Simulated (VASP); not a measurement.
# MnSi with PBEsol + D3(BJ) + U: from relaxation to properties, part 2 of 11

Aim: relax MnSi with PBEsol + D3(BJ) + U, compute its properties on that cell and hold them against experiment. The start is a cell from a database of measured crystal structures.

VASP 6.6.1; PBEsol with D3(BJ), DFT+U (Mn d 5 eV), spin-polarised from a ferromagnetic start; plane waves and PAW (Mn_pv, Si).

So far: Set-up; Relaxing cell and atoms (PBEsol + D3(BJ) + U).

The database entry behind the starting cell differs from later determinations by our own check (0.1 to 0.3 % short, probably kX units), so it need not match the best structure at ambient conditions.

### 2. Relaxing cell and atoms (PBEsol + D3(BJ) + U) (continued)

Parts of OUTCAR (step 2):

```text
ion  position               nearest neighbor table
   1  0.138  0.138  0.138-   5 2.30   6 2.40   7 2.40   8 2.40   7 2.53   8 2.53   6 2.53   3 2.79
                             4 2.79   2 2.79   2 2.79   4 2.79   3 2.79
   2  0.362  0.862  0.638-   6 2.30   5 2.40   7 2.40   8 2.40   7 2.53   8 2.53   5 2.53   1 2.79
                             1 2.79   3 2.79   3 2.79   4 2.79   4 2.79
   3  0.638  0.362  0.862-   7 2.30   6 2.40   5 2.40   8 2.40   8 2.53   6 2.53   5 2.53   1 2.79
                             4 2.79   2 2.79   2 2.79   4 2.79   1 2.79
   4  0.862  0.638  0.362-   8 2.30   6 2.40   7 2.40   5 2.40   6 2.53   5 2.53   7 2.53   1 2.79
                             3 2.79   2 2.79   1 2.79   2 2.79   3 2.79
   5  0.846  0.846  0.846-   1 2.30   2 2.40   3 2.40   4 2.40   3 2.53   4 2.53   2 2.53   6 2.81
                             7 2.81   8 2.81   6 2.81   8 2.81   7 2.81
   6  0.654  0.154  0.346-   2 2.30   1 2.40   3 2.40   4 2.40   3 2.53   4 2.53   1 2.53   8 2.81
                             5 2.81   5 2.81   7 2.81   7 2.81   8 2.81
   7  0.346  0.654  0.154-   3 2.30   2 2.40   1 2.40   4 2.40   4 2.53   2 2.53   1 2.53   8 2.81
                             5 2.81   8 2.81   6 2.81   6 2.81   5 2.81
   8  0.154  0.346  0.654-   4 2.30   2 2.40   3 2.40   1 2.40   2 2.53   1 2.53   3 2.53   7 2.81
                             5 2.81   7 2.81   5 2.81   6 2.81   6 2.81

  LATTYP: Found a simple cubic cell.
 ALAT       =     4.5480000000

 Subroutine GETGRP returns: Found 12 space group operations
 (whereof  3 operations were pure point group operations)

The static configuration has the point symmetry C_3 .
 The point group associated with its full space group is T   .

 Found     11 irreducible k-points:

   k-points           NKPTS =     11   k-points in BZ     NKDIM =     11   number of bands    NBANDS=     56

   dimension x,y,z NGX =    30 NGY =   30 NGZ =   30
   dimension x,y,z NGXF=    60 NGYF=   60 NGZF=   60

   ENCUT  =  400.0 eV  29.40 Ry    5.42 a.u.   7.42  7.42  7.42*2*pi/ulx,y,z

   NELECT =      68.0000    total number of electrons

 k-points in reciprocal lattice and weights: Automatic mesh
   0.00000000  0.00000000  0.00000000       0.008
   0.20000000  0.00000000  0.00000000       0.048
   0.40000000  0.00000000  0.00000000       0.048
   0.20000000  0.20000000  0.00000000       0.096
   0.40000000  0.20000000  0.00000000       0.096
  -0.20000000  0.40000000  0.00000000       0.096
   0.40000000  0.40000000  0.00000000       0.096
   0.20000000  0.20000000  0.20000000       0.064
   0.40000000  0.20000000  0.20000000       0.192
   0.40000000  0.40000000  0.20000000       0.192
   0.40000000  0.40000000  0.40000000       0.064

 Edisp (eV)   -2.44837

atom =   1  type =  1  l = 2

 onsite density matrix

spin component  1

  0.9054 -0.0064 -0.0017 -0.0064  0.0006
 -0.0064  0.9054  0.0003 -0.0064 -0.0018
 -0.0017  0.0003  0.8999  0.0014 -0.0000
 -0.0064 -0.0064  0.0014  0.9054  0.0012
  0.0006 -0.0018 -0.0000  0.0012  0.8999

spin component  2

  0.0845  0.0101 -0.0043  0.0101  0.0055
  0.0101  0.0845 -0.0026  0.0101 -0.0064
 -0.0043 -0.0026  0.1092  0.0069 -0.0000
  0.0101  0.0101  0.0069  0.0845  0.0009
  0.0055 -0.0064 -0.0000  0.0009  0.1092

 occupancies and eigenvectors

  o =  0.0724  v =  0.0000  0.0000  0.0000  0.0000  0.0000  0.7607 -0.5815  0.0797 -0.1792 -0.2114      0.0000  0.0000  0.0000  0.0000  0.0000  0.0000  0.0000  0.0000  0.0000  0.0000
  o =  0.0724  v =  0.0000  0.0000  0.0000  0.0000  0.0000 -0.2323 -0.5427 -0.2114  0.7749 -0.0797      0.0000  0.0000  0.0000  0.0000  0.0000  0.0000  0.0000  0.0000  0.0000  0.0000
  o =  0.1048  v =  0.0000  0.0000  0.0000  0.0000  0.0000  0.5774  0.5774 -0.0000  0.5774  0.0000      0.0000  0.0000  0.0000  0.0000  0.0000  0.0000  0.0000  0.0000  0.0000  0.0000
  o =  0.1112  v =  0.0000  0.0000  0.0000  0.0000  0.0000  0.1217  0.0592 -0.9722 -0.1809  0.0619      0.0000  0.0000  0.0000  0.0000  0.0000  0.0000  0.0000  0.0000  0.0000  0.0000
  o =  0.1112  v =  0.0000  0.0000  0.0000  0.0000  0.0000 -0.1386  0.1747 -0.0619 -0.0361 -0.9722      0.0000  0.0000  0.0000  0.0000  0.0000  0.0000  0.0000  0.0000  0.0000  0.0000
  o =  0.8925  v =  0.5774  0.5774 -0.0000  0.5774 -0.0000  0.0000  0.0000  0.0000  0.0000  0.0000      0.0000  0.0000  0.0000  0.0000  0.0000  0.0000  0.0000  0.0000  0.0000  0.0000
  o =  0.8995  v =  0.1433 -0.0661  0.9418 -0.0772 -0.2866  0.0000  0.0000  0.0000  0.0000  0.0000      0.0000  0.0000  0.0000  0.0000  0.0000  0.0000  0.0000  0.0000  0.0000  0.0000
  o =  0.8995  v = -0.0064  0.1273  0.2866 -0.1209  0.9418  0.0000  0.0000  0.0000  0.0000  0.0000      0.0000  0.0000  0.0000  0.0000  0.0000  0.0000  0.0000  0.0000  0.0000  0.0000
  o =  0.9122  v =  0.0288  0.6812 -0.0644 -0.7101 -0.1634  0.0000  0.0000  0.0000  0.0000  0.0000      0.0000  0.0000  0.0000  0.0000  0.0000  0.0000  0.0000  0.0000  0.0000  0.0000
  o =  0.9122  v = -0.8033  0.4266  0.1634  0.3767 -0.0644  0.0000  0.0000  0.0000  0.0000  0.0000      0.0000  0.0000  0.0000  0.0000  0.0000  0.0000  0.0000  0.0000  0.0000  0.0000

atom =   2  type =  1  l = 2

 onsite density matrix

spin component  1

  0.9054  0.0064 -0.0017  0.0064  0.0006
  0.0064  0.9054 -0.0003 -0.0064  0.0018
 -0.0017 -0.0003  0.8999 -0.0014 -0.0000
  0.0064 -0.0064 -0.0014  0.9054 -0.0012
  0.0006  0.0018 -0.0000 -0.0012  0.8999

spin component  2

  0.0845 -0.0101 -0.0043 -0.0101  0.0055
 -0.0101  0.0845  0.0026  0.0101  0.0064
 -0.0043  0.0026  0.1092 -0.0069  0.0000
 -0.0101  0.0101 -0.0069  0.0845 -0.0009
  0.0055  0.0064  0.0000 -0.0009  0.1092

 occupancies and eigenvectors

  o =  0.0724  v =  0.0000  0.0000  0.0000  0.0000  0.0000  0.7566  0.1657  0.1864  0.5909 -0.1276      0.0000  0.0000  0.0000  0.0000  0.0000  0.0000  0.0000  0.0000  0.0000  0.0000
  o =  0.0724  v =  0.0000  0.0000  0.0000  0.0000  0.0000  0.2455  0.7779 -0.1276 -0.5325 -0.1864      0.0000  0.0000  0.0000  0.0000  0.0000  0.0000  0.0000  0.0000  0.0000  0.0000
  o =  0.1048  v =  0.0000  0.0000  0.0000  0.0000  0.0000  0.5774 -0.5774 -0.0000 -0.5774  0.0000      0.0000  0.0000  0.0000  0.0000  0.0000  0.0000  0.0000  0.0000  0.0000  0.0000
  o =  0.1112  v =  0.0000  0.0000  0.0000  0.0000  0.0000  0.1123 -0.0706 -0.9742  0.1829 -0.0025      0.0000  0.0000  0.0000  0.0000  0.0000  0.0000  0.0000  0.0000  0.0000  0.0000
  o =  0.1112  v =  0.0000  0.0000  0.0000  0.0000  0.0000 -0.1463 -0.1704  0.0025  0.0240 -0.9742      0.0000  0.0000  0.0000  0.0000  0.0000  0.0000  0.0000  0.0000  0.0000  0.0000
[...]
0.0064  0.0064  0.0014  0.9054  0.0012
 -0.0006  0.0018  0.0000  0.0012  0.8999

spin component  2

  0.0845  0.0101  0.0043 -0.0101 -0.0055
  0.0101  0.0845  0.0026 -0.0101  0.0064
  0.0043  0.0026  0.1092  0.0069 -0.0000
 -0.0101 -0.0101  0.0069  0.0845  0.0009
 -0.0055  0.0064 -0.0000  0.0009  0.1092

 occupancies and eigenvectors

  o =  0.0724  v =  0.0000  0.0000  0.0000  0.0000  0.0000 -0.7953  0.4104  0.1346 -0.3849 -0.1814      0.0000  0.0000  0.0000  0.0000  0.0000  0.0000  0.0000  0.0000  0.0000  0.0000
  o =  0.0724  v =  0.0000  0.0000  0.0000  0.0000  0.0000  0.0147  0.6814 -0.1814  0.6961 -0.1346      0.0000  0.0000  0.0000  0.0000  0.0000  0.0000  0.0000  0.0000  0.0000  0.0000
  o =  0.1048  v =  0.0000  0.0000  0.0000  0.0000  0.0000 -0.5774 -0.5774 -0.0000  0.5774  0.0000      0.0000  0.0000  0.0000  0.0000  0.0000  0.0000  0.0000  0.0000  0.0000  0.0000
  o =  0.1112  v =  0.0000  0.0000  0.0000  0.0000  0.0000  0.0967  0.0876  0.9688  0.1844  0.1020      0.0000  0.0000  0.0000  0.0000  0.0000  0.0000  0.0000  0.0000  0.0000  0.0000
  o =  0.1112  v =  0.0000  0.0000  0.0000  0.0000  0.0000 -0.1570  0.1623 -0.1020  0.0052  0.9688      0.0000  0.0000  0.0000  0.0000  0.0000  0.0000  0.0000  0.0000  0.0000  0.0000
  o =  0.8925  v =  0.5774  0.5774 -0.0000 -0.5774  0.0000  0.0000  0.0000  0.0000  0.0000  0.0000      0.0000  0.0000  0.0000  0.0000  0.0000  0.0000  0.0000  0.0000  0.0000  0.0000
  o =  0.8995  v =  0.0419 -0.1397  0.0427 -0.0979  0.9835  0.0000  0.0000  0.0000  0.0000  0.0000      0.0000  0.0000  0.0000  0.0000  0.0000  0.0000  0.0000  0.0000  0.0000  0.0000
  o =  0.8995  v = -0.1372  0.0323  0.9835 -0.1049 -0.0427  0.0000  0.0000  0.0000  0.0000  0.0000      0.0000  0.0000  0.0000  0.0000  0.0000  0.0000  0.0000  0.0000  0.0000  0.0000
  o =  0.9122  v = -0.8038  0.4019 -0.1656 -0.4019  0.0585  0.0000  0.0000  0.0000  0.0000  0.0000      0.0000  0.0000  0.0000  0.0000  0.0000  0.0000  0.0000  0.0000  0.0000  0.0000
  o =  0.9122  v = -0.0000 -0.6961 -0.0585 -0.6961 -0.1656  0.0000  0.0000  0.0000  0.0000  0.0000      0.0000  0.0000  0.0000  0.0000  0.0000  0.0000  0.0000  0.0000  0.0000  0.0000

 average (electrostatic) potential at core
       1 -66.0729       2 -66.0729       3 -66.0729       4 -66.0729       5 -80.5143
       6 -80.5143       7 -80.5143       8 -80.5143

 E-fermi :   8.7840

 spin component 1
 k-point     1 :       0.0000    0.0000    0.0000
  band No.  band energies     occupation
    ...
     38       5.6460      1.00000
     39       5.6460      1.00000
     40       8.7122      0.97889
     41       8.7122      0.97889
     42       8.7122      0.97889
     43       9.5716      0.00000
     44       9.5716      0.00000
     45      10.1472      0.00000
     46      10.1472      0.00000
     47      10.1472      0.00000
    ...

 k-point     2 :       0.2000    0.0000    0.0000
  band No.  band energies     occupation
    ...
     39       7.1858      1.00000
     40       7.5995      1.00000
     41       7.9788      1.00000
     42       8.4666      1.00000
     43       8.7112      0.98030
     44      10.0222      0.00000
     45      10.4678      0.00000
     46      10.5396      0.00000
     47      10.9578      0.00000
     48      12.0110      0.00000
    ...

 k-point     3 :       0.4000    0.0000    0.0000
  band No.  band energies     occupation
    ...
     38       5.6714      1.00000
     39       7.0103      1.00000
     40       7.3482      1.00000
     41       7.3922      1.00000
     42       7.5665      1.00000
     43       9.6743      0.00000
     44      10.5702      0.00000
     45      10.9885      0.00000
     46      10.9912      0.00000
     47      11.4814      0.00000
    ...

 k-point     4 :       0.2000    0.2000    0.0000
  band No.  band energies     occupation
    ...
     38       6.1736      1.00000
     39       7.0229      1.00000
     40       7.5706      1.00000
     41       7.8681      1.00000
     42       8.6231      1.00000
     43       8.8516      0.02796
     44       9.2756      0.00000
     45      10.5349      0.00000
     46      10.8697      0.00000
     47      11.3236      0.00000
    ...

 k-point     5 :       0.4000    0.2000    0.0000
  band No.  band energies     occupation
    ...
     38       5.6316      1.00000
     39       7.0657      1.00000
     40       7.2129      1.00000
     41       8.2309      1.00000
     42       8.7698      0.65610
     43       8.8667      0.00965
     44       9.7826      0.00000
     45      10.2116      0.00000
     46      10.5256      0.00000
     47      10.8463      0.00000
    ...

 k-point     6 :      -0.2000    0.4000    0.0000
  band No.  band energies     occupation
    ...
     38       5.7346      1.00000
     39       6.9944      1.00000
     40       7.3652      1.00000
     41       8.0495      1.00000
     42       8.6750      0.99898
     43       9.3537      0.00000
     44       9.5198      0.00000
     45      10.0760      0.00000
     46      10.4088      0.00000
     47      11.1591      0.00000
    ...

 Edisp (eV)   -2.44898

  Total      -0.01571    -0.01571    -0.01571     0.00000     0.00000     0.00000
  in kB      -0.21052    -0.21052    -0.21052     0.00000     0.00000     0.00000
  external pressure =       -0.21 kB  Pullay stress =        0.00 kB

  energy-cutoff  :      400.00
  volume of cell :      119.56
      direct lattice vectors                 reciprocal lattice vectors
     4.926406900  0.000000000 -0.000000000     0.202987699  0.000000000 -0.000000000
    -0.000000000  4.926406900  0.000000000    -0.000000000  0.202987699 -0.000000000
     0.000000000  0.000000000  4.926406900     0.000000000 -0.000000000  0.202987699

 POSITION                                       TOTAL-FORCE (eV/Angst)
 -----------------------------------------------------------------------------------
      0.72630      0.72630      0.72630         0.001737      0.001737      0.001737
      1.73690      4.20010      3.18951        -0.001737     -0.001737      0.001737
      3.18951      1.73690      4.20010         0.001737     -0.001737     -0.001737
      4.20010      3.18951      1.73690        -0.001737      0.001737     -0.001737
      4.16782      4.16782      4.16782        -0.004099     -0.004099     -0.004099
      3.22179      0.75859      1.70461         0.004099      0.004099     -0.004099
      1.70461      3.22179      0.75859        -0.004099      0.004099      0.004099
      0.75859      1.70461      3.22179         0.004099     -0.004099      0.004099
 -----------------------------------------------------------------------------------
    total drift:                                0.000001     -0.000002      0.000000

  FREE ENERGIE OF THE ION-ELECTRON SYSTEM (eV)
  ---------------------------------------------------
  free  energy   TOTEN  =       -51.5947201974 eV

  energy  without entropy=      -51.5913317110  energy(sigma->0) =      -51.59302595

 reached required accuracy - stopping structural energy minimisation

 total charge
# of ion       s       p       d       tot
------------------------------------------
    1        0.298   6.275   4.965  11.538
    2        0.298   6.275   4.965  11.538
    3        0.298   6.275   4.965  11.538
    4        0.298   6.275   4.965  11.538
    5        0.814   0.804   0.000   1.618
    6        0.814   0.804   0.000   1.618
    7        0.814   0.804   0.000   1.618
    8        0.814   0.804   0.000   1.618
--------------------------------------------------
tot          4.450  28.315  19.861  52.625

 magnetization (x)
# of ion       s       p       d       tot
------------------------------------------
    1        0.015   0.010   4.035   4.060
    2        0.015   0.010   4.035   4.060
    3        0.015   0.010   4.035   4.060
    4        0.015   0.010   4.035   4.060
    5       -0.004  -0.131   0.000  -0.135
    6       -0.004  -0.131   0.000  -0.135
    7       -0.004  -0.131   0.000  -0.135
    8       -0.004  -0.131   0.000  -0.135
--------------------------------------------------
tot          0.043  -0.486  16.141  15.698

[... 6 further parts left out ...]
```

The magnetic state follows from one typed start and may not be the lowest. The k-mesh is coarse for a metal. A U on the itinerant d states of such a compound is hard to justify; it moves the bands at the Fermi level and favours large moments. The PAW data sets were made with PBE, which is usual practice but a small mismatch for other functionals. After so large a change of volume the plane waves of the start cell no longer fit, so the final stress carries a basis-set error. Dispersion corrections of this kind ignore metallic screening and tend to overbind metals. The run keeps the 12 symmetry operations of its start, so it cannot find a distortion of lower symmetry.

Relaxation path:

| step | energy less that of the first step (eV) | largest force (eV/Å) | pressure (GPa) | volume (Å³) |
| --- | --- | --- | --- | --- |
| 1 | 0.0000 | 0.7251 | 15.29 | 94.07 |
| 2 | -1.0034 | 0.2156 | 3.06 | 110.19 |
| 3 | -1.0625 | 0.1625 | 1.00 | 114.54 |
| 4 | -1.0658 | 0.0964 | -2.20 | 123.59 |
| 5 | -1.0829 | 0.1679 | 0.95 | 117.61 |
| 6 | -1.0903 | 0.1397 | -0.65 | 120.58 |
| 7 | -1.0915 | 0.1510 | -0.12 | 119.66 |
| 8 | -1.0963 | 0.0979 | 0.03 | 119.44 |
| 9 | -1.0989 | 0.0229 | 0.26 | 119.13 |
| 10 | -1.0994 | 0.0181 | -0.09 | 119.67 |
| 11 | -1.0994 | 0.0189 | -0.02 | 119.57 |
| 12 | -1.0994 | 0.0188 | -0.04 | 119.59 |
| 13 | -1.0995 | 0.0071 | -0.02 | 119.56 |

| conventional cell, symmetrised | before | after | change |
| --- | --- | --- | --- |
| a (Å) | 4.548 | 4.926 | +8.3 % |
| b (Å) | 4.548 | 4.926 | +8.3 % |
| c (Å) | 4.548 | 4.926 | +8.3 % |
| volume (Å³/atom) | 11.76 | 14.95 | +27.1 % |

The atoms that moved most (Å, as changes of fractional coordinates times the final cell):

| atom | dx | dy | dz | length |
| --- | --- | --- | --- | --- |
| Mn1 | 0.046 | 0.046 | 0.046 | 0.080 |
| Mn2 | -0.046 | -0.046 | 0.046 | 0.080 |
| Mn3 | 0.046 | -0.046 | -0.046 | 0.080 |
| Mn4 | -0.046 | 0.046 | -0.046 | 0.080 |

Final coordinates:

```cif
data_structure
_symmetry_space_group_name_H-M 'P 1'
_symmetry_Int_Tables_number 1
_cell_length_a 4.9264
_cell_length_b 4.9264
_cell_length_c 4.9264
_cell_angle_alpha 90.000
_cell_angle_beta 90.000
_cell_angle_gamma 90.000
_cell_volume 119.56
loop_
_atom_site_label
_atom_site_type_symbol
_atom_site_fract_x
_atom_site_fract_y
_atom_site_fract_z
_atom_site_occupancy
Mn1 Mn 0.14743 0.14743 0.14743 1
Mn2 Mn 0.35257 0.85257 0.64743 1
Mn3 Mn 0.64743 0.35257 0.85257 1
Mn4 Mn 0.85257 0.64743 0.35257 1
Si5 Si 0.84602 0.84602 0.84602 1
Si6 Si 0.65398 0.15398 0.34602 1
Si7 Si 0.34602 0.65398 0.15398 1
Si8 Si 0.15398 0.34602 0.65398 1
```

Numbers from this step:

| Quantity | Value |
| --- | --- |
| electrons | 68 |
| bands | 56 |
| irreducible k-points | 11 |
| symmetry operations | 12 |
| free energy (TOTEN) | -51.5947 eV |
| energy at zero smearing | -51.5930 eV |
| Fermi energy | 8.784 eV |
| pressure | -0.02105 GPa |
| moment of the cell, from the last line of the log | 15.27 μB |
| metallic | yes |
| SCF cycles over all ionic steps | 123 |

Spin moment in the PAW sphere by atom:

| atom | spin moment in the PAW sphere (μB) |
| --- | --- |
| Mn1 | 4.06 |
| Mn2 | 4.06 |
| Mn3 | 4.06 |
| Mn4 | 4.06 |
| Si5 | -0.14 |
| Si6 | -0.14 |
| Si7 | -0.14 |
| Si8 | -0.14 |

It ends with a largest force of 0.007 eV/Å and a pressure of -0.02 GPa. The volume lies +27.1 % from that of the database's start. That is far more than a functional's usual error.

Measured cost of this study's runs, whether or not they are used above (VASP, PBEsol+U+D3(BJ), spin-polarised, MnSi, 8 atoms, cutoff 400 eV), all on 4 MPI ranks of Intel Xeon Platinum 8488C (Sapphire Rapids), shared host:

| run | k-mesh | runs | wall time |
| --- | --- | --- | --- |
| cell relaxation | 5×5×5 | 2 | 59 s to 5.3 min each |
| SCF | 5×5×5 | 8 | 39 to 58 s each |
| SCF and bands | 5×5×5 | 1 | 2.2 min |
| SCF and DOS | 7×7×7 | 1 | 98 s |
| finite displacements | 6×6×6 | 1 | 10 min |
| SCF and optical response | 7×7×7 | 1 | 2 min |

(Part 2 of 11 ends here.)

[Lines on the potential files, build, host, timing and source positions are cut from VASP's logs without a mark.]

[Logs are printed without paths, hosts, clocks, repeated set-up lines and the standing remarks that a program may print on its own settings, such as how far it seeks lower states.]

[Hosts, paths, dates, database ids (printed as entryN), source tags and the programs' standing remarks are cut or masked in the printed files.]

[A measured line is paired with the nearest computed mode of its activity, which favours agreement.]

[In band tables of VASP the shares of atoms and orbitals are scaled to a sum of 1 inside the atoms' spheres.]
